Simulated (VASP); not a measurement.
# GaAs: G0W0 levels extrapolated to a complete basis

GaAs, F-43m (no. 216), 2 atoms in the cell. PBE, G0W0 extrapolated in the basis; PAW potentials As_GW, Ga_d_GW (PBE set).

GW scheme: G0W0; Iterations: 1; Response cutoff over orbital cutoff: 0.667; Orbital cutoffs (eV): (450 520 580); Frequency points: 96.

## Input

INCAR.step1:
```
SYSTEM = GaAs
PREC = Accurate
ENCUT = 450
ISMEAR = 0
SIGMA = 0.05
LASPH = .TRUE.
LREAL = .FALSE.
GGA = PE
ALGO = Normal
EDIFF = 1E-8
NELM = 150
LWAVE = .TRUE.
LCHARG = .FALSE.
```

INCAR.step2, as INCAR.step1 but for:
```
- ALGO = Normal
- NELM = 150
+ ALGO = Exact
+ NELM = 1
+ ISTART = 1
+ NBANDS = 982
+ LOPTICS = .TRUE.
```

INCAR.step3:
```
SYSTEM = GaAs
PREC = Accurate
ENCUT = 450
ISMEAR = 0
SIGMA = 0.05
LASPH = .TRUE.
LREAL = .FALSE.
GGA = PE
ALGO = EVGW0
NBANDS = 984
NBANDSGW = 13
ENCUTGW = 300
NOMEGA = 96
PRECFOCK = Fast
ISTART = 1
LWAVE = .FALSE.
LCHARG = .FALSE.
NELMGW = 1
OMEGAMAX = 20
```

INCAR.step4:
```
SYSTEM = GaAs
PREC = Accurate
ENCUT = 520
ISMEAR = 0
SIGMA = 0.05
LASPH = .TRUE.
LREAL = .FALSE.
GGA = PE
ALGO = Normal
EDIFF = 1E-8
NELM = 150
LWAVE = .TRUE.
LCHARG = .FALSE.
```

INCAR.step5, as INCAR.step4 but for:
```
- ALGO = Normal
- NELM = 150
+ ALGO = Exact
+ NELM = 1
+ ISTART = 1
+ NBANDS = 1243
+ LOPTICS = .TRUE.
```

INCAR.step6:
```
SYSTEM = GaAs
PREC = Accurate
ENCUT = 520
ISMEAR = 0
SIGMA = 0.05
LASPH = .TRUE.
LREAL = .FALSE.
GGA = PE
ALGO = EVGW0
NBANDS = 1244
NBANDSGW = 13
ENCUTGW = 347
NOMEGA = 96
PRECFOCK = Fast
ISTART = 1
LWAVE = .FALSE.
LCHARG = .FALSE.
NELMGW = 1
OMEGAMAX = 20
```

INCAR.step7:
```
SYSTEM = GaAs
PREC = Accurate
ENCUT = 580
ISMEAR = 0
SIGMA = 0.05
LASPH = .TRUE.
LREAL = .FALSE.
GGA = PE
ALGO = Normal
EDIFF = 1E-8
NELM = 150
LWAVE = .TRUE.
LCHARG = .FALSE.
```

INCAR.step8, as INCAR.step7 but for:
```
- ALGO = Normal
- NELM = 150
+ ALGO = Exact
+ NELM = 1
+ ISTART = 1
+ NBANDS = 1459
+ LOPTICS = .TRUE.
```

INCAR.step9:
```
SYSTEM = GaAs
PREC = Accurate
ENCUT = 580
ISMEAR = 0
SIGMA = 0.05
LASPH = .TRUE.
LREAL = .FALSE.
GGA = PE
ALGO = EVGW0
NBANDS = 1460
NBANDSGW = 13
ENCUTGW = 387
NOMEGA = 96
PRECFOCK = Fast
ISTART = 1
LWAVE = .FALSE.
LCHARG = .FALSE.
NELMGW = 1
OMEGAMAX = 20
```

KPOINTS:
```
k-points
0
Gamma
  2 2 2
```

POSCAR:
```
GaAs
1.0
    0.0000000000      2.8268500000      2.8268500000
    2.8268500000      0.0000000000      2.8268500000
    2.8268500000      2.8268500000      0.0000000000
As Ga
1 1
Direct
    0.7500000000      0.7500000000      0.7500000000
    0.0000000000      0.0000000000      0.0000000000
```

Commands (each step's output is kept before the next begins):
```
cat potpaw_PBE.64/As_GW/POTCAR potpaw_PBE.64/Ga_d_GW/POTCAR > POTCAR
cp INCAR.step1 INCAR
mpirun -np 4 vasp_std > vasp.out
cp INCAR.step2 INCAR
mpirun -np 4 vasp_std > vasp.out
cp INCAR.step3 INCAR
mpirun -np 4 vasp_std > vasp.out
rm WAVECAR CHG WAVEDER
cp INCAR.step4 INCAR
mpirun -np 4 vasp_std > vasp.out
cp INCAR.step5 INCAR
mpirun -np 4 vasp_std > vasp.out
cp INCAR.step6 INCAR
mpirun -np 4 vasp_std > vasp.out
rm WAVECAR CHG WAVEDER
cp INCAR.step7 INCAR
mpirun -np 4 vasp_std > vasp.out
cp INCAR.step8 INCAR
mpirun -np 4 vasp_std > vasp.out
cp INCAR.step9 INCAR
mpirun -np 4 vasp_std > vasp.out
```

## Result

- Gap on the mesh, extrapolated (eV): 1.41
- Gap at the zone centre, extrapolated (eV): 1.41
- Shift of the valence top, extrapolated (eV): -0.84
- Shift of the conduction bottom, extrapolated (eV): 0.13
- Largest miss of the line in the mesh gap (eV): 0.003

Levels against the basis:

| orbital cutoff (eV) | plane waves | bands | gap (eV) | gap at the zone centre (eV) | shift of the valence top (eV) | shift of the conduction bottom (eV) |
|---|---|---|---|---|---|---|
| 450 | 982 | 984 | 1.379 | 1.379 | -0.680 | 0.255 |
| 520 | 1243 | 1244 | 1.381 | 1.381 | -0.712 | 0.227 |
| 580 | 1459 | 1460 | 1.389 | 1.389 | -0.733 | 0.214 |

Limits: only the basis is extrapolated; the 2 × 2 × 2 mesh is far from converged.

VASP 6.6.1 took 357 s on 4 cores (AMD EPYC 7R13 (Zen 3)), a shared host.
